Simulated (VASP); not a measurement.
# ZrO2 (Fm-3m) under a change of volume

How do the elastic response and the band edges of ZrO2 follow a change of volume?

Program: VASP 6.6.1. Level of theory: LDA; plane waves and PAW (Zr_sv, O), in the first sound run; inputs show where later runs differ. Results are calculated unless marked as measured.

This is a report of a sequence of runs, with most program output left out.

The database entry behind the starting cell differs from later determinations by our own check (about 0.5 % short), so it need not match the best structure at ambient conditions.

## (1) The structure

Symmetry: Fm-3m, No. 225, cubic system. Conventional cell: a = 5.070 Å, b = 5.070 Å, c = 5.070 Å, α = 90.00°, β = 90.00°, γ = 90.00°. Zr has 8 O at 2.20 Å nearest. Nearest to O lie 4 Zr at 2.20 Å. Farther neighbours and most contacts between anions are not listed.

Structure file:

```cif
data_structure
_symmetry_space_group_name_H-M 'P 1'
_symmetry_Int_Tables_number 1
_cell_length_a 3.5850
_cell_length_b 3.5850
_cell_length_c 3.5850
_cell_angle_alpha 60.000
_cell_angle_beta 60.000
_cell_angle_gamma 60.000
_cell_volume 32.58
loop_
_atom_site_label
_atom_site_type_symbol
_atom_site_fract_x
_atom_site_fract_y
_atom_site_fract_z
_atom_site_occupancy
Zr1 Zr 0.00000 0.00000 0.00000 1
O2 O 0.25000 0.25000 0.25000 1
O3 O 0.75000 0.75000 0.75000 1
```

## (2) Relax the crystal, LDA

The series starts from the cell that this level prefers, so that zero strain is near zero stress.

This step took 2 runs in a row; the last is shown.

Level: LDA; plane waves and PAW (Zr_sv, O).

Input file INCAR:

```
SYSTEM = ZrO2
PREC = Accurate
ENCUT = 600
EDIFF = 1E-07
NELM = 120
ISMEAR = 0
SIGMA = 0.02
LREAL = .FALSE.
ALGO = Normal
GGA = CA
NBANDS = 18
LASPH = .TRUE.
LORBIT = 11
LWAVE = .FALSE.
LCHARG = .FALSE.
KPAR = 16
IBRION = 2
NSW = 40
ISIF = 3
EDIFFG = -0.005
POTIM = 0.4
```

Input file POSCAR:

```
ZrO2
1.0
    0.0000000000      2.5149745101      2.5149745101
    2.5149745101      0.0000000000      2.5149745101
    2.5149745101      2.5149745101      0.0000000000
Zr O
1 2
Direct
    0.0000000000      0.0000000000      0.0000000000
    0.2500000000      0.2500000000      0.2500000000
    0.7500000000      0.7500000000      0.7500000000
```

Input file KPOINTS:

```
Automatic mesh
0
Gamma
10 10 10
0 0 0
```

Potentials, in the order of the species: Zr_sv and O (LDA family, release 64).

On the command line:

```console
$ mpirun -np 16 vasp_std
```

The job ended after 3.8 s (16 MPI ranks of AMD EPYC 9R45, shared host; peak memory 2.4 GiB).

Numbers from this step:

* energy(sigma→0) of the program: -31.3726 eV
* stress, compression positive: xx, yy, zz -0.01, -0.01, -0.01 GPa
* volume: 31.815 Å³
* ionic steps: 1

## (3) Relax at fixed volume, LDA

One member in full: the volume is scaled by 1.04, and shape and atoms relax at that volume.

Level: LDA; plane waves and PAW (Zr_sv, O).

Changes to INCAR since step 2:

```diff
@@ -15,7 +15,7 @@
 LCHARG = .FALSE.
-KPAR = 16
+KPAR = 4
 IBRION = 2
 NSW = 40
-ISIF = 3
-EDIFFG = -0.005
+ISIF = 4
+EDIFFG = -0.004
 POTIM = 0.4
```

Input file POSCAR:

```
ZrO2
1.0
    0.0000000000      2.5480700753      2.5480700753
    2.5480700753      0.0000000000      2.5480700753
    2.5480700753      2.5480700753      0.0000000000
Zr O
1 2
Direct
    0.0000000000      0.0000000000      0.0000000000
    0.2500000000      0.2500000000      0.2500000000
    0.7500000000      0.7500000000      0.7500000000
```

KPOINTS is that of step 2.

On the command line:

```console
$ mpirun -np 4 vasp_std
```

It took 9.2 s on 4 MPI ranks; peak memory 0.55 GiB; 23 s of CPU time.

This run gave:

```
energy(sigma→0) of the program : -31.3364 eV
stress, compression positive   : xx, yy, zz -9.81, -9.81, -9.81 GPa
ionic steps                    : 1
```

## (4) Dielectric response, LDA

Linear response gives the dielectric tensors, Born charges and zone-centre modes.

Level: LDA; plane waves and PAW (Zr_sv, O).

Input file INCAR:

```
SYSTEM = ZrO2
PREC = Accurate
ENCUT = 600
EDIFF = 1E-08
NELM = 120
ISMEAR = 0
SIGMA = 0.02
LREAL = .FALSE.
ALGO = Normal
GGA = CA
NBANDS = 18
LASPH = .TRUE.
LWAVE = .FALSE.
LCHARG = .FALSE.
KPAR = 4
LEPSILON = .TRUE.
IBRION = 8
NSW = 1
```

POSCAR is that of step 3.

Input file KPOINTS:

```
Automatic mesh
0
Gamma
8 8 8
0 0 0
```

On the command line:

```console
$ mpirun -np 4 vasp_std
```

Run time: 2.9 min. Hardware: 4 MPI ranks; peak memory 1.2 GiB.

This run gave:

- ε∞, diagonal: 5.86, 5.86, 5.86

## (5) Gap at another level, r2SCAN

The gap is read on the mesh at a level that opens it further.

Level: r2SCAN; plane waves and PAW (Zr_sv, O).

Input file INCAR:

```
SYSTEM = ZrO2
PREC = Accurate
ENCUT = 600
EDIFF = 1E-06
NELM = 100
ISMEAR = 0
SIGMA = 0.02
LREAL = .FALSE.
ALGO = Normal
METAGGA = R2SCAN
LASPH = .TRUE.
NBANDS = 16
LWAVE = .FALSE.
LCHARG = .FALSE.
KPAR = 4
```

POSCAR is that of step 4.

KPOINTS is that of step 4.

On the command line:

```console
$ mpirun -np 4 vasp_std
```

It took 23 s on 4 MPI ranks; peak memory 0.6 GiB; 72 s of CPU time.

Read from the output:

| Quantity | Value |
| --- | --- |
| energy(sigma→0) of the program | -288.6989 eV |
| stress, compression positive | xx, yy, zz -1.27, -1.27, -1.27 GPa |

The run ends at a pressure of -1.27 GPa.

## (6) Gap at another level, TB-mBJ

Level: TB-mBJ; plane waves and PAW (Zr_sv, O).

TB-mBJ has no energy functional, so the total energy, stress and pressure in this output mean nothing.

Changes to INCAR since step 5:

```diff
@@ -4,3 +4,3 @@
 EDIFF = 1E-06
-NELM = 100
+NELM = 150
 ISMEAR = 0
@@ -9,3 +9,3 @@
 ALGO = Normal
-METAGGA = R2SCAN
+METAGGA = MBJ
 LASPH = .TRUE.
```

POSCAR is that of step 5.

KPOINTS is that of step 5.

On the command line:

```console
$ mpirun -np 4 vasp_std
```

Wall time 33 s (4 MPI ranks); peak memory 0.61 GiB; 1.8 min of CPU time.

## (7) Gap at another level, HSE06

Level: HSE06; plane waves and PAW (Zr_sv, O).

Input file INCAR:

```
SYSTEM = ZrO2
PREC = Accurate
ENCUT = 600
EDIFF = 1E-05
NELM = 100
ISMEAR = 0
SIGMA = 0.02
LREAL = .FALSE.
ALGO = Normal
LHFCALC = .TRUE.
AEXX = 0.25
GGA = PE
HFSCREEN = 0.2
LASPH = .TRUE.
NBANDS = 16
PRECFOCK = Fast
LWAVE = .FALSE.
LCHARG = .FALSE.
KPAR = 4
```

POSCAR is that of step 6.

Input file KPOINTS:

```
Automatic mesh
0
Gamma
5 5 5
0 0 0
```

On the command line:

```console
$ mpirun -np 4 vasp_std
```

It took 88 s on 4 MPI ranks; peak memory 0.95 GiB; 4.7 min of CPU time.

Read from the output:

```
energy(sigma→0) of the program : -34.6346 eV
```

## (8) The whole series

Notes on database entries: that of Fm-3m ZrO2 differs from later determinations by our own check (about 0.5 % short).

Hybrid runs start from orbitals of a short LDA run, not shown.

Runs beyond LDA use the data sets made with LDA; this shifts their levels slightly, and their total energies have another zero (at TB-mBJ, which has no energy functional, they mean nothing).

The other members went through these steps as far as the tables show, with the same cutoff and, step by step, the same mesh; 38 runs are not shown. The session took 2.7 core hours (wall time by ranks) on a shared machine.

The dielectric columns come from linear-response runs at LDA, run where the gap exceeds a picked 1.2 eV, on a mesh of 8×8×8.

```
volume over the relaxed volume  volume (Å³/atom)  pressure (GPa)  energy above the unstrained row (meV/atom)  gap on the mesh, LDA (eV)  ε∞ (mean)  static ε (mean)  largest Born charge, mean of the diagonal (e)  lowest optical mode (cm⁻¹)  highest mode without LO–TO splitting (cm⁻¹)
                         0.940             9.969          19.070                                      38.017                      3.481      5.772           26.430                                          5.764                     334.353                                      638.281
                         0.960            10.181          12.029                                      16.773                      3.429      5.784           28.916                                          5.755                     312.016                                      618.807
                         0.980            10.393           5.691                                       4.388                      3.376      5.799           32.119                                          5.748                     289.120                                      599.449
                             1            10.605          -0.008                                       0.000                      3.324      5.817           36.066                                          5.742                     266.577                                      581.138
                         1.020            10.817          -5.153                                       2.802                      3.273      5.837           41.143                                          5.736                     244.204                                      563.985
                         1.040            11.029          -9.806                                      12.074                      3.222      5.861           47.935                                          5.732                     221.377                                      547.277
                         1.060            11.241         -13.984                                      27.187                      3.171      5.888           57.539                                          5.729                     197.625                                      530.877
```

A cubic of the pressure in ln(V/V₀) through all rows has the slope −B at V₀: B = 271 GPa, and its curvature gives B′ = 4.2.

Gaps at r2SCAN, read on its mesh alone:

```
volume over the relaxed volume  gap (eV)
                         0.940     4.162
                         0.960     4.101
                         0.980     4.040
                             1     3.980
                         1.020     3.920
                         1.040     3.860
                         1.060     3.801
```

Gaps at TB-mBJ, read on its mesh alone:

```
volume over the relaxed volume  gap (eV)
                         0.940     4.771
                         0.960     4.713
                         0.980     4.652
                             1     4.591
                         1.020     4.531
                         1.040     4.469
                         1.060     4.408
```

Gaps at HSE06, read on its mesh alone, with one row partly withheld:

```
volume over the relaxed volume  gap (eV)
                         0.940     5.529
                         0.960     5.459
                         0.980     5.390
                             1     5.322
                         1.020         ?
                         1.040     5.186
                         1.060     5.118
```

## (9) Fit and prediction

The quantity to fit is the gap at HSE06: 5.529, 5.459, 5.390, 5.322, 5.186, 5.118 eV in the rows shown.

Fitting a parabola to the 6 known rows (u: logarithm of the volume ratio) gives E = − 1.279 u² − 3.422 u + 5.322 in eV; the residuals are 8.1e-5 eV r.m.s.

At u = 0.01980 this predicts 5.2535 eV.

## (10) Checking the prediction

The calculation gives 5.2536 eV, so the prediction is 0.0001 eV too low.

## (11) Outcome

| Item | Value |
| --- | --- |
| bulk modulus | 271 GPa |
| gap of the unstrained cell, r2SCAN | 3.98 eV |
| gap of the unstrained cell, TB-mBJ | 4.59 eV |
| gap of the unstrained cell, HSE06 | 5.32 eV, about 0.2 eV too wide by its mesh |
| dE/d ln V of the gap, HSE06 | -3.42 eV |
| error of the predicted row | -0.1 meV |

The slope of the energy gives 0.51 GPa at the relaxed volume where the pressure column has -0.01 GPa, a mark of the finite basis. The electronic dielectric constant goes from 5.77 at 0.94 to 5.89 at 1.06 of the relaxed volume; d ln / d ln V = 0.17. The static dielectric constant goes from 26.4 at 0.94 to 57.5 at 1.06 of the relaxed volume; d ln / d ln V = 6.39. The highest mode without LO–TO splitting (cm⁻¹) goes from 638 at 0.94 to 531 at 1.06 of the relaxed volume; d ln / d ln V = -1.53; the highest mode need not be the same one at all volumes. The HSE06 mesh misses a band edge: at LDA it gives a gap 0.20 eV over that of the finer mesh, so the HSE06 gaps are likely too wide by about as much. The small cell hides instabilities at the zone boundary, such as that of this cubic phase. r2SCAN opens gaps somewhat over GGA but leaves them below measured values as a rule. TB-mBJ is a potential fitted for gaps; it has no energy functional, so its total energies and forces mean nothing, and its bands tend to come out too narrow. HSE06 ran on a coarser mesh than the semilocal levels. Temperature, zero-point motion and excitons are left out.

[Lines on the potential files, build, host, timing and source positions are cut from VASP's logs without a mark.]

[Logs are printed without paths, hosts, clocks, repeated set-up lines and the standing remarks that a program may print on its own settings, such as how far it seeks lower states.]

[Hosts, paths, dates, database ids (printed as entryN), source tags and the programs' standing remarks are cut or masked in the printed files.]

[In band tables of VASP the shares of atoms and orbitals are scaled to a sum of 1 inside the atoms' spheres.]
